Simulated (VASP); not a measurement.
# NaH3SO5 (Matteuccite) (Cc) in VASP: electric field gradients with r2SCAN

Aim: the electric field gradients of NaH3SO5 (Matteuccite) with r2SCAN.

Program: VASP 6.6.1. These are calculated values, not measurements. Logs are shortened: lines on timing, memory, paths and dates and some standing lists are left out, and cuts for length are marked.

**1. The cell of the first run**

It takes space group Cc (No. 9, monoclinic). Conventional cell: a = 7.799 Å, b = 7.790 Å, c = 8.029 Å, α = 90.00°, β = 117.36°, γ = 90.00°. Na (site symmetry 1) has 6 O at 2.35 to 2.51 Å and 5 H at 2.70 to 3.06 Å within 3.1 Å. Within 1.3 Å of H (site symmetry 1) lie 1 O at 0.98 Å. Within 1.3 Å of H (site symmetry 1) lie 1 O at 0.98 Å. H (site symmetry 1) has 1 O at 1.02 Å within 1.4 Å. S (site symmetry 1) has 4 O at 1.47 to 1.60 Å within 2.0 Å. O (site symmetry 1) has 1 S at 1.47 Å and 1 H at 1.84 Å within 2.0 Å. Within 2.0 Å of O (site symmetry 1) lie 1 S at 1.48 Å and 1 H at 1.63 Å. O (site symmetry 1) has 1 H at 1.02 Å within 1.4 Å.

**2. Electric field gradients, r2SCAN**

POSCAR

```
NaH3SO5
1.0
    3.8995000000     -3.8950000000      0.0000000000
    3.8995000000      3.8950000000      0.0000000000
   -3.6902213864      0.0000000000      7.1309773737
Na H S O
2 6 2 10
Direct
    0.5436340373      0.4886405594     -0.0086906943
    0.4886405594      0.5436340373      0.4913093057
    0.4817206293      0.8740868962      0.2795152172
    0.8740868962      0.4817206293      0.7795152172
    0.2063754613      0.7264815259      0.1982859365
    0.7264815259      0.2063754613      0.6982859365
    0.1741642250      0.0945747747      0.5002057800
    0.0945747747      0.1741642250      0.0002057800
    0.8841091604      0.1146384424      0.2444447328
    0.1146384424      0.8841091604      0.7444447328
    0.8831240161      0.8354321994      0.1558481834
    0.8354321994      0.8831240161      0.6558481834
    0.9128450497      0.2656630630      0.1284722231
    0.2656630630      0.9128450497      0.6284722231
    0.1454377082      0.2114818301      0.4217723914
    0.2114818301      0.1454377082      0.9217723914
    0.6667778656      0.1788526347      0.3119910127
    0.1788526347      0.6667778656      0.8119910127
    0.3900767750      0.7010831465      0.2411552172
    0.7010831465      0.3900767750      0.7411552172
```

INCAR.step1

```
SYSTEM = NaH3SO5
PREC     = Accurate       ! precision mode
ENCUT    = 520            ! plane-wave cutoff, eV
ISMEAR   = -1             ! smearing method
SIGMA    = 0.02           ! smearing width, eV
LREAL    = Auto         
LASPH    = .TRUE.         ! aspherical terms in the spheres
NELM     = 100            ! most SCF steps
NBANDS   = 62             ! bands
GGA      = PE             ! functional
ALGO     = Normal         ! electronic algorithm
EDIFF    = 1E-4           ! SCF threshold, eV
LWAVE    = .TRUE.         ! write WAVECAR
LCHARG   = .FALSE.        ! write CHGCAR
```

INCAR.step2

```
SYSTEM = NaH3SO5
PREC     = Accurate       ! precision mode
ENCUT    = 520            ! plane-wave cutoff, eV
EDIFF    = 1E-8           ! SCF threshold, eV
ISMEAR   = -1             ! smearing method
SIGMA    = 0.02           ! smearing width, eV
LREAL    = Auto         
LASPH    = .TRUE.         ! aspherical terms in the spheres
NELM     = 100            ! most SCF steps
ALGO     = Normal         ! electronic algorithm
ISIF     = 2              ! what is computed and relaxed
LWAVE    = .FALSE.        ! write WAVECAR
LCHARG   = .FALSE.        ! write CHGCAR
METAGGA  = R2SCAN         ! meta-GGA
LMIXTAU  = .TRUE.       
LEFG     = .TRUE.       
NBANDS   = 62             ! bands
ISTART   = 1
```

KPOINTS

```
regular mesh
0
G
  4 4 3
  0 0 0
```

Potentials or basis: VASP PAW PBE potentials, release 64 (Na_pv, H, S, O).

On the command line:

```
$ cat potpaw_PBE.64/Na_pv/POTCAR potpaw_PBE.64/H/POTCAR potpaw_PBE.64/S/POTCAR potpaw_PBE.64/O/POTCAR > POTCAR
$ cp INCAR.step1 INCAR
$ mpirun -np 1 vasp_std > vasp.out
$ cp INCAR.step2 INCAR
$ mpirun -np 1 vasp_std > vasp.out
```

OUTCAR:

```text
SYSTEM = NaH3SO5
   PREC = Accurate
   ENCUT = 520
   EDIFF = 1E-8
   ISMEAR = -1
   LREAL = Auto
   LASPH = .TRUE.
   NELM = 100
   ISIF = 2
   METAGGA = R2SCAN
   ISTART = 1

 ion  position               nearest neighbor table
   1  0.544  0.489  0.991-  20 2.35  11 2.38
   2  0.489  0.544  0.491-  19 2.35  12 2.38
   3  0.482  0.874  0.280-  19 0.98
   4  0.874  0.482  0.780-  20 0.98
   5  0.206  0.726  0.198-  19 0.98
   6  0.726  0.206  0.698-  20 0.98
   7  0.174  0.095  0.500-  15 1.02
   8  0.095  0.174  0.000-  16 1.02
   9  0.884  0.115  0.244-  17 1.47  11 1.47  13 1.48  15 1.60
  10  0.115  0.884  0.744-  18 1.47  12 1.47  14 1.48  16 1.60
  11  0.883  0.835  0.156-   9 1.47   1 2.38
  12  0.835  0.883  0.656-  10 1.47   2 2.38
  13  0.913  0.266  0.128-   9 1.48
  14  0.266  0.913  0.628-  10 1.48
  15  0.145  0.211  0.422-   7 1.02   9 1.60
  16  0.211  0.145  0.922-   8 1.02  10 1.60
  17  0.667  0.179  0.312-   9 1.47
  18  0.179  0.667  0.812-  10 1.47
  19  0.390  0.701  0.241-   5 0.98   3 0.98   2 2.35
  20  0.701  0.390  0.741-   6 0.98   4 0.98   1 2.35

  LATTYP: Found a base centered monoclinic cell.
 ALAT       =     7.7990000000
 B/A-ratio  =     0.9988460059
 C/A-ratio  =     1.0295207531
 COS(beta)  =    -0.4595982809

  Lattice vectors:

 A1 = (   3.8995000000,  -3.8950000000,   0.0000000000)
 A2 = (   3.8995000000,   3.8950000000,   0.0000000000)
 A3 = (  -3.6902213864,   0.0000000000,   7.1309773737)

Analysis of symmetry for initial positions (statically):
=====================================================================
 Subroutine PRICEL returns:
 Original cell was already a primitive cell.

 Routine SETGRP: Setting up the symmetry group for a
 base centered monoclinic supercell.

 Subroutine GETGRP returns: Found  2 space group operations
 (whereof  1 operations were pure point group operations)
 out of a pool of  4 trial point group operations.

[... 203 lines left out ...]
      3     -22.0704      2.00000
      4     -22.0614      2.00000
      5     -22.0581      2.00000
      6     -22.0157      2.00000
[... 1026 lines left out ...]
     57       9.4383      0.00000
     58       9.5717      0.00000
 [bands above 58 left out]

------------------------ aborting loop because EDIFF is reached ----------------------------------------

  FORCE on cell =-STRESS in cart. coord.  units (eV):
  Direction    XX          YY          ZZ          XY          YZ          ZX
  --------------------------------------------------------------------------------------
  -------------------------------------------------------------------------------------
  Total       -5.2287753     -5.5642827     -4.0695856      0.0000000      0.0000000      0.5923299
  in kB      -38.6736466    -41.1551634    -30.0999189      0.0000000      0.0000000      4.3810562
  external PRESSURE =     -36.6429096 kB  Pullay stress =       0.0000000 kB

 VOLUME and BASIS-vectors are now :
 -----------------------------------------------------------------------------
  energy-cutoff  :      520.00
  volume of cell :      216.62
      direct lattice vectors                 reciprocal lattice vectors
     3.899500000 -3.895000000  0.000000000     0.128221567 -0.128369705  0.066353593
     3.899500000  3.895000000  0.000000000     0.128221567  0.128369705  0.066353593
    -3.690221386  0.000000000  7.130977374     0.000000000  0.000000000  0.140233231

 POSITION                                       TOTAL-FORCE (eV/Angst)
 -----------------------------------------------------------------------------------
      0.36720     -0.21420      7.06900         0.023338      0.000802     -0.002448
      2.21231      0.21420      3.50352         0.023338     -0.000802     -0.002448
      4.25550      1.52827      1.99322        -0.252301     -0.127561     -0.066110
      2.41039     -1.52827      5.55871        -0.252301      0.127561     -0.066110
      2.90596      2.02581      1.41397         0.090350     -0.267054      0.076445
      1.06085     -2.02581      4.97946         0.090350      0.267054      0.076445
[... 12 lines left out ...]
      3.36506      1.21137      1.71967         0.135111      0.370030     -0.012331
      1.51995     -1.21137      5.28516         0.135111     -0.370030     -0.012331
 -----------------------------------------------------------------------------------
    total drift:                                0.046501     -0.000000     -0.028927

  FREE ENERGIE OF THE ION-ELECTRON SYSTEM (eV)
  ---------------------------------------------------
  free  energy   TOTEN  =      -132.6582579128 eV

  energy  without entropy=     -132.6582579127  energy(sigma->0) =     -132.65825791

 Electric field gradients (V/A^2)
---------------------------------------------------------------------
 ion       V_xx      V_yy      V_zz      V_xy      V_xz      V_yz
---------------------------------------------------------------------
   1       0.455     1.518    -1.973     6.426     3.785    -6.315
   2       0.455     1.518    -1.973    -6.426     3.785     6.315
   3      25.653   -10.817   -14.836    13.877    14.499     3.976
   4      25.653   -10.817   -14.836   -13.877    14.499    -3.976
   5      -3.830    17.604   -13.773   -19.630     9.366   -13.574
   6      -3.830    17.604   -13.773    19.630     9.366    13.574
[... 12 lines left out ...]
  19      80.307    20.351  -100.658   -21.034    85.294   -34.348
  20      80.307    20.351  -100.658    21.034    85.294    34.348
---------------------------------------------------------------------

 Electric field gradients after diagonalization (V/A^2)
 (convention: |V_zz| > |V_xx| > |V_yy|)
----------------------------------------------------------------------
 ion       V_xx      V_yy      V_zz     asymmetry (V_yy - V_xx)/ V_zz
----------------------------------------------------------------------
   1       8.111     2.970   -11.081       0.464
   2       8.111     2.970   -11.081       0.464
   3     -19.539   -15.328    34.867       0.121
   4     -19.539   -15.328    34.867       0.121
   5     -19.619   -15.205    34.824       0.127
   6     -19.619   -15.205    34.824       0.127
[... 12 lines left out ...]
  19     124.375    13.925  -138.301       0.799
  20     124.375    13.925  -138.301       0.799
----------------------------------------------------------------------

           NMR quadrupolar parameters

 Cq : quadrupolar parameter    Cq=e*Q*V_zz/h
 eta: asymmetry parameters     (V_yy - V_xx)/ V_zz
 Q  : nuclear electric quadrupole moment in mb (millibarn)
----------------------------------------------------------------------
 ion       Cq(MHz)       eta       Q (mb)
----------------------------------------------------------------------
   1      -0.027       0.464       1.000
   2      -0.027       0.464       1.000
   3       0.084       0.121       1.000
   4       0.084       0.121       1.000
   5       0.084       0.127       1.000
   6       0.084       0.127       1.000
[... 12 lines left out ...]
  19      -0.334       0.799       1.000
  20      -0.334       0.799       1.000
----------------------------------------------------------------------
```

It took 27 min on 1 thread of Intel Xeon Platinum 8259CL at 2.50GHz (Skylake/Cascade Lake), shared host; peak memory 0.42 GiB.

Results:

* Free energy: -132.6583 eV
* Pressure: -3.7 GPa
* Largest force: 0.921 eV/Å
* Band gap on the k mesh: 6.13 eV, direct

Forces in eV/Å, atoms in the order of the input:
```
Na   0.023  0.001 -0.002
Na   0.023 -0.001 -0.002
H   -0.252 -0.128 -0.066
H   -0.252  0.128 -0.066
H    0.090 -0.267  0.076
H    0.090  0.267  0.076
H    0.187  0.125 -0.118
H    0.187 -0.125 -0.118
S   -0.054  0.108 -0.127
S   -0.054 -0.108 -0.127
O    0.448  0.693  0.381
O    0.448 -0.693  0.381
O   -0.672 -0.292  0.465
O   -0.672  0.292  0.465
O   -0.464  0.058 -0.327
O   -0.464 -0.058 -0.327
O    0.557 -0.682 -0.270
O    0.557  0.682 -0.270
O    0.135  0.370 -0.012
O    0.135 -0.370 -0.012
```

Levels at points of the mesh, in eV from the valence-band top:
```
           k point  band 43  band 44  band 45  band 46  band 47  band 48  band 49  band 50
(0.00, 0.00, 0.00)    -0.49    -0.27    -0.10     0.00     6.13     8.73     8.94     8.97
(0.50, 0.00, 0.00)    -0.45    -0.32    -0.23    -0.05     7.61     8.54     8.68     9.14
(0.50, 0.50, 0.00)    -0.46    -0.33    -0.19    -0.16     8.55     8.65     8.94     9.20
```

Electric field gradients, principal values (V/Å²):
```tsv
atom	least	middle	greatest (by size)
1 Na	2.970	8.111	-11.081
2 Na	2.970	8.111	-11.081
3 H	-15.328	-19.539	34.867
4 H	-15.328	-19.539	34.867
5 H	-15.205	-19.619	34.824
6 H	-15.205	-19.619	34.824
7 H	-9.898	-13.798	23.696
8 H	-9.898	-13.798	23.696
9 S	-26.168	-33.874	60.041
10 S	-26.168	-33.874	60.041
11 O	-58.233	-77.243	135.477
12 O	-58.233	-77.243	135.477
13 O	-64.418	-74.060	138.478
14 O	-64.418	-74.060	138.478
15 O	-5.819	-143.243	149.061
16 O	-5.819	-143.243	149.061
17 O	-66.321	-69.877	136.198
18 O	-66.321	-69.877	136.198
19 O	13.925	124.375	-138.301
20 O	13.925	124.375	-138.301
```

Caveat: without QUAD_EFG the Cq values of the log hold for a quadrupole moment of 1 mb, not for the nuclei; the PAW data sets were made with another functional, which shifts forces and pressure a little. r2SCAN opens gaps a little over a GGA but as a rule still falls short of measured ones.
